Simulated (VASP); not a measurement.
# CaSb2 (P2_1/m) in VASP: electric field gradients with PBEsol

Aim: the electric field gradients of CaSb2 with PBEsol.

Everything below comes from runs of VASP 6.6.1. Logs are shortened: lines on timing, memory, paths and dates and some standing lists are left out, and cuts for length are marked.

**1. The cell of the first run**

It takes space group P2_1/m (No. 11, monoclinic). The conventional cell has a = 4.697 Å, b = 4.271 Å, c = 9.001 Å, α = 90.00°, β = 103.03°, γ = 90.00°. Ca (site symmetry m) has 10 Sb at 3.28 to 3.73 Å and 4 Ca at 4.27 to 4.29 Å within 4.3 Å. Sb (site symmetry m) has 7 Sb at 2.91 to 4.05 Å and 4 Ca at 3.30 to 3.46 Å within 4.1 Å. Within 4.1 Å of Sb (site symmetry m) lie 5 Sb at 2.96 to 4.05 Å and 6 Ca at 3.28 to 3.73 Å.

**2. Electric field gradients, PBEsol**

INCAR reads:

```
SYSTEM = CaSb2
  PREC = Accurate
  ENCUT = 400
  EDIFF = 1E-8
  ISMEAR = -1
  SIGMA = 0.05
  LREAL = .False.
  LASPH = .True.
  NELM = 120
  ALGO = Normal
  ISIF = 2
  LWAVE = .False.
  LCHARG = .False.
  GGA = PS
  LEFG = .True.
  NBANDS = 29
  GGA_COMPAT = .False.
```

KPOINTS reads:

```
Automatic mesh
0
Gamma
  7 8 4
  0 0 0
```

POSCAR reads:

```
CaSb2
1.0
    4.6967320623      0.0000000000      0.0000000000
    0.0000000000      4.2708039100      0.0000000000
   -2.0292980619      0.0000000000      8.7693030101
Ca Sb
2 4
Direct
    0.4092876500      0.2500000000      0.2877824600
    0.5907123500      0.7500000000      0.7122175400
    0.8003916700      0.2500000000      0.0194731400
    0.1996083300      0.7500000000      0.9805268600
    0.0499896000      0.2500000000      0.6169717100
    0.9500104000      0.7500000000      0.3830282900
```

Potentials or basis: VASP PAW PBE potentials, release 64 (Ca_sv, Sb).

On the command line:

```bash
$ cat potpaw_PBE.64/Ca_sv/POTCAR potpaw_PBE.64/Sb/POTCAR > POTCAR
$ mpirun -np 1 vasp_std > vasp.out
```

OUTCAR:

```text
SYSTEM = CaSb2
   PREC = Accurate
   ENCUT = 400
   EDIFF = 1E-8
   ISMEAR = -1
   LREAL = .False.
   LASPH = .True.
   NELM = 120
   ISIF = 2
   GGA = PS

 ion  position               nearest neighbor table
   1  0.409  0.250  0.288-   6 3.28   6 3.28   6 3.28   6 3.28   3 3.30   3 3.35   4 3.46   4 3.46

   2  0.591  0.750  0.712-   5 3.28   5 3.28   5 3.28   5 3.28   4 3.30   4 3.35   3 3.46   3 3.46

   3  0.800  0.250  0.019-   4 2.91   4 2.91   1 3.30   1 3.35   2 3.46   2 3.46   4 3.49   4 3.49

   4  0.200  0.750  0.981-   3 2.91   3 2.91   2 3.30   2 3.35   1 3.46   1 3.46   3 3.49   3 3.49

   5  0.050  0.250  0.617-   6 2.96   6 2.96   2 3.28   2 3.28   2 3.28   2 3.28
   6  0.950  0.750  0.383-   5 2.96   5 2.96   1 3.28   1 3.28   1 3.28   1 3.28

  LATTYP: Found a simple monoclinic cell.
 ALAT       =     4.6967320623
 B/A-ratio  =     0.9093139343
 C/A-ratio  =     1.9164474679
 COS(beta)  =    -0.2254515035

  Lattice vectors:

 A1 = (   4.6967320623,   0.0000000000,   0.0000000000)
 A2 = (   0.0000000000,   4.2708039100,   0.0000000000)
 A3 = (  -2.0292980619,   0.0000000000,   8.7693030101)

Analysis of symmetry for initial positions (statically):
=====================================================================
 Subroutine PRICEL returns:
 Original cell was already a primitive cell.

 Routine SETGRP: Setting up the symmetry group for a
 simple monoclinic supercell.

 Subroutine GETGRP returns: Found  4 space group operations
 (whereof  2 operations were pure point group operations)
 out of a pool of  4 trial point group operations.

The static configuration has the point symmetry S_2 .
 The point group associated with its full space group is C_2h.

Analysis of symmetry for dynamics (positions and initial velocities):
=====================================================================
 Subroutine PRICEL returns:
 Original cell was already a primitive cell.

 Routine SETGRP: Setting up the symmetry group for a
 simple monoclinic supercell.

 Subroutine GETGRP returns: Found  4 space group operations
 (whereof  2 operations were pure point group operations)
 out of a pool of  4 trial point group operations.

The dynamic configuration has the point symmetry S_2 .
 The point group associated with its full space group is C_2h.

 Subroutine INISYM returns: Found  4 space group operations
 (whereof  2 operations are pure point group operations),
 and found     1 'primitive' translations

----------------------------------------------------------------------------------------

                                     Primitive cell

  volume of cell :     175.9019

  direct lattice vectors                    reciprocal lattice vectors
     4.696732062  0.000000000  0.000000000     0.212913998  0.000000000  0.049270274
     0.000000000  4.270803910  0.000000000     0.000000000  0.234147955  0.000000000
    -2.029298062  0.000000000  8.769303010     0.000000000  0.000000000  0.114034148

  length of vectors
     4.696732062  4.270803910  9.001040268     0.218540455  0.234147955  0.114034148

  position of ions in fractional coordinates (direct lattice)
     0.409287650  0.250000000  0.287782460
     0.590712350  0.750000000  0.712217540
     0.800391670  0.250000000  0.019473140
     0.199608330  0.750000000  0.980526860
     0.049989600  0.250000000  0.616971710
     0.950010400  0.750000000  0.383028290

  ion indices of the primitive-cell ions
   primitive index   ion index
                 1           1
                 2           2
                 3           3
                 4           4
                 5           5
                 6           6

----------------------------------------------------------------------------------------

 KPOINTS: Automatic mesh

Automatic generation of k-mesh.
 Grid dimensions read from file:
 generate k-points for:    7    8    4

 Generating k-lattice:

  Cartesian coordinates                     Fractional coordinates (reciprocal lattice)
     0.030416285  0.000000000  0.007038611     0.142857143  0.000000000  0.000000000
     0.000000000  0.029268494  0.000000000     0.000000000  0.125000000  0.000000000
     0.000000000  0.000000000  0.028508537     0.000000000  0.000000000  0.250000000

  Length of vectors
     0.031220065  0.029268494  0.028508537

  Shift w.r.t. Gamma in fractional coordinates (k-lattice)
     0.000000000  0.000000000  0.000000000

 Subroutine IBZKPT returns following result:
 ===========================================

 Found     75 irreducible k-points:

 Following reciprocal coordinates:
            Coordinates               Weight
  0.000000  0.000000  0.000000      1.000000
  0.142857  0.000000  0.000000      2.000000
  0.285714  0.000000  0.000000      2.000000
  0.428571  0.000000  0.000000      2.000000
  0.000000  0.125000  0.000000      2.000000
  0.142857  0.125000  0.000000      4.000000
[... 16 lines left out ...]
  0.285714  0.000000  0.250000      2.000000
  0.428571  0.000000  0.250000      2.000000
 [... further k-points ...]
   k-points           NKPTS =     75   k-points in BZ     NKDIM =     75   number of bands    NBANDS=     29
   number of dos      NEDOS =    301   number of ions     NIONS =      6
   total plane-waves  NPLWV =  53760
   dimension x,y,z NGX =    32 NGY =   28 NGZ =   60
   dimension x,y,z NGXF=    64 NGYF=   56 NGZF=  120
   ions per type =               2   4
   NGX,Y,Z   is equivalent  to a cutoff of  11.33, 10.90, 11.08 a.u.
   NGXF,Y,Z  is equivalent  to a cutoff of  22.65, 21.80, 22.16 a.u.
 SYSTEM =  CaSb2
   PREC   = accura    normal or accurate (medium, high low for compatibility)
   ISTART =      0    job   : 0-new  1-cont  2-samecut
   ICHARG =      2    charge: 1-file 2-atom 10-const
   ISPIN  =      1    spin polarized calculation?
   LNONCOLLINEAR =      F non collinear calculations
   LSORBIT =      F    spin-orbit coupling
   LASPH  =      T    aspherical Exc in radial PAW
   ENCUT  =  400.0 eV  29.40 Ry    5.42 a.u.   7.66  6.96 14.68*2*pi/ulx,y,z
   NELM   =    120;   NELMIN=  2; NELMDL= -5     # of ELM steps
   EDIFF  = 0.1E-07   stopping-criterion for ELM
   LREAL  =      F    real-space projection
   EDIFFG = 0.1E-06   stopping-criterion for IOM
   NSW    =      0    number of steps for IOM
   IBRION =     -1    ionic relax: 0-MD 1-quasi-New 2-CG
   NFREE  =      0    steps in history (QN), initial steepest desc. (CG)
   ISIF   =      2    stress and relaxation
   ISYM   =      2    0-nonsym 1-usesym 2-fastsym
   POTIM  = 0.5000    time-step for ionic-motion
   TEBEG  =    0.0;   TEEND  =   0.0 temperature during run
   PSTRESS=    0.0 pullay stress
   NELECT =      40.0000    total number of electrons
   NUPDOWN=      -1.0000    fix difference up-down
   EMIN   =  10.00;   EMAX   =-10.00  energy-range for DOS
   EFERMI =   0.00;   METHOD = LEGACY
   ISMEAR =    -1;   SIGMA  =   0.05  broadening in eV -4-tet -1-fermi 0-gaus
   EFERMI_NEDOS =   21; number of points for ismear=-14 and -15
   IALGO  =     38    algorithm
   IMIX   =      4    mixing-type and parameters
     AMIX     =   0.40;   BMIX     =  1.00
     AMIX_MAG =   1.60;   BMIX_MAG =  1.00
  volume/ion in A,a.u.               =      29.32       197.84
  Fermi-wavevector in a.u.,A,eV,Ry     =   0.999243  1.888296 13.585248  0.998488
  Thomas-Fermi vector in A             =   2.131521
   LORBIT       =      0    0 simple, 1 ext, 2 COOP (PROOUT), +10 PAW based schemes
   GGA     = PS    functional components
   LHFCALC =     F    Hartree Fock is set to
   AEXX    =    0.0000 exact exchange contribution
   IVDW    =     0    specifies the selected vdW correction
   LEPSILON=     F    determine dielectric tensor
   LRPA    =     F    only Hartree local field effects (RPA)
 non-spin polarized calculation
  energy-cutoff  :      400.00
  volume of cell :      175.90
 maximum number of plane-waves:      3224
   NGX = 15   NGY = 13   NGZ = 29

 number of electron      39.9999985 magnetization

 Free energy of the ion-electron system (eV)
  ---------------------------------------------------
  ext. energy  EPLUGINS =         0.00000000
  ---------------------------------------------------
  free energy    TOTEN  =       -26.32473918 eV

  energy without entropy =      -26.31436884  energy(sigma->0) =      -26.31955401

 E-fermi :   6.1468     XC(G=0):  -9.5472

 val. band max:        6.1410180234   @ k =   0.4286   0.0000   0.5000
 cond. band min:       6.1955042791   @ k =  -0.4286   0.0000   0.2500
 fundamental gap:      0.0544862557
 Fermi energy:         6.1468136461

 k-point     1 :       0.0000    0.0000    0.0000
  band No.  band energies     occupation
      1     -35.2090      2.00000
      2     -35.2076      2.00000
      3     -16.3553      2.00000
      4     -16.3274      2.00000
      5     -16.3210      2.00000
      6     -16.3175      2.00000
[... 21 lines left out ...]
     28       9.1002      0.00000
     29       9.1668      0.00000

 k-point     2 :       0.1429    0.0000    0.0000
  band No.  band energies     occupation
      1     -35.2090      2.00000
      2     -35.2075      2.00000
      3     -16.3543      2.00000
      4     -16.3276      2.00000
      5     -16.3247      2.00000
      6     -16.3208      2.00000
[... 21 lines left out ...]
     28       8.9098      0.00000
     29       9.2321      0.00000

 k-point     3 :       0.2857    0.0000    0.0000
  band No.  band energies     occupation
      1     -35.2087      2.00000
      2     -35.2073      2.00000
      3     -16.3521      2.00000
      4     -16.3345      2.00000
      5     -16.3281      2.00000
      6     -16.3267      2.00000
[... 638 lines left out ...]
      5     -16.3291      2.00000
      6     -16.3271      2.00000
[... 21 lines left out ...]
     28       8.9872      0.00000
     29       9.6678      0.00000

 k-point    24 :       0.4286    0.0000    0.2500
  band No.  band energies     occupation
      1     -35.2085      2.00000
      2     -35.2072      2.00000
      3     -16.3498      2.00000
      4     -16.3415      2.00000
      5     -16.3342      2.00000
      6     -16.3270      2.00000
[... 21 lines left out ...]
     28       9.1850      0.00000
     29       9.6687      0.00000

 [... further k-points ...]

------------------------ aborting loop because EDIFF is reached ----------------------------------------

  FORCE on cell =-STRESS in cart. coord.  units (eV):
  Direction    XX          YY          ZZ          XY          YZ          ZX
  --------------------------------------------------------------------------------------
  -------------------------------------------------------------------------------------
  Total       -1.7136903     -1.7670263     -2.3808407      0.0000000      0.0000000     -0.1049400
  in kB      -15.6089049    -16.0947080    -21.6855492      0.0000000      0.0000000     -0.9558315
  external PRESSURE =     -17.7963874 kB  Pullay stress =       0.0000000 kB

 VOLUME and BASIS-vectors are now :
 -----------------------------------------------------------------------------
  energy-cutoff  :      400.00
  volume of cell :      175.90
      direct lattice vectors                 reciprocal lattice vectors
     4.696732062  0.000000000  0.000000000     0.212913998  0.000000000  0.049270274
     0.000000000  4.270803910  0.000000000     0.000000000  0.234147955  0.000000000
    -2.029298062  0.000000000  8.769303010     0.000000000  0.000000000  0.114034148

 POSITION                                       TOTAL-FORCE (eV/Angst)
 -----------------------------------------------------------------------------------
      1.33832      1.06770      2.52365        -0.002763     -0.000000      0.027123
      1.32912      3.20310      6.24565         0.002763      0.000000     -0.027123
      3.71971      1.06770      0.17077        -0.278218     -0.000000      0.001868
     -1.05227      3.20310      8.59854         0.278218     -0.000000     -0.001868
     -1.01723      1.06770      5.41041        -0.013229     -0.000000      0.140327
      3.68467      3.20310      3.35889         0.013229     -0.000000     -0.140327
 -----------------------------------------------------------------------------------
    total drift:                                0.000000     -0.000000     -0.000000

  FREE ENERGIE OF THE ION-ELECTRON SYSTEM (eV)
  ---------------------------------------------------
  free  energy   TOTEN  =       -26.3247391753 eV

  energy  without entropy=      -26.3143688395  energy(sigma->0) =      -26.31955401

 Electric field gradients (V/A^2)
---------------------------------------------------------------------
 ion       V_xx      V_yy      V_zz      V_xy      V_xz      V_yz
---------------------------------------------------------------------
   1      -3.616    -4.808     8.424    -0.000    -1.123     0.000
   2      -3.616    -4.808     8.424     0.000    -1.123    -0.000
   3      98.104   180.403  -278.507    -0.000   -57.721    -0.000
   4      98.104   180.403  -278.507     0.000   -57.721    -0.000
   5    -368.365   140.452   227.913    -0.000     2.769    -0.000
   6    -368.365   140.452   227.913     0.000     2.769     0.000
---------------------------------------------------------------------

 Electric field gradients after diagonalization (V/A^2)
 (convention: |V_zz| > |V_xx| > |V_yy|)
----------------------------------------------------------------------
 ion       V_xx      V_yy      V_zz     asymmetry (V_yy - V_xx)/ V_zz
----------------------------------------------------------------------
   1      -4.808    -3.720     8.528       0.128
   2      -4.808    -3.720     8.528       0.128
   3     180.403   106.752  -287.155       0.256
   4     180.403   106.752  -287.155       0.256
   5     227.926   140.452  -368.378       0.237
   6     227.926   140.452  -368.378       0.237
----------------------------------------------------------------------

           NMR quadrupolar parameters

 Cq : quadrupolar parameter    Cq=e*Q*V_zz/h
 eta: asymmetry parameters     (V_yy - V_xx)/ V_zz
 Q  : nuclear electric quadrupole moment in mb (millibarn)
----------------------------------------------------------------------
 ion       Cq(MHz)       eta       Q (mb)
----------------------------------------------------------------------
   1       0.021       0.128       1.000
   2       0.021       0.128       1.000
   3      -0.694       0.256       1.000
   4      -0.694       0.256       1.000
   5      -0.891       0.237       1.000
   6      -0.891       0.237       1.000
----------------------------------------------------------------------
```

It took 2 min on 1 thread of Intel Xeon 6975P-C (Granite Rapids), shared host; peak memory 0.36 GiB.

Results:

| Item | Value |
| --- | --- |
| Free energy | -26.3247 eV |
| Pressure | -1.8 GPa |
| Largest force | 0.278 eV/Å |
| Band gap on the k mesh | zero (bands 20 and 21 overlap by 0.33 eV) |
| Largest electric field gradient by atom | Ca +8.5; Sb -287.2, -368.4 (each value once) V/Å² |

Forces in eV/Å, atoms in the order of the input:
```
Ca  -0.003  0.000  0.027
Ca   0.003  0.000 -0.027
Sb  -0.278  0.000  0.002
Sb   0.278  0.000 -0.002
Sb  -0.013  0.000  0.140
Sb   0.013  0.000 -0.140
```

Stress tensor (GPa, compression positive):
```
-1.56  0.00 -0.10
 0.00 -1.61  0.00
-0.10  0.00 -2.17
```

Electric field gradients, principal values (V/Å²):
```csv
atom,least,middle,greatest (by size)
1 Ca,-3.720,-4.808,8.528
2 Ca,-3.720,-4.808,8.528
3 Sb,106.752,180.403,-287.155
4 Sb,106.752,180.403,-287.155
5 Sb,140.452,227.926,-368.378
6 Sb,140.452,227.926,-368.378
```

Caveat: without QUAD_EFG the Cq values of the log hold for a quadrupole moment of 1 mb, not for the nuclei; the PAW data sets were made with another functional, which shifts forces and pressure a little; spin-orbit coupling is left out, which moves the levels of the heavy elements.
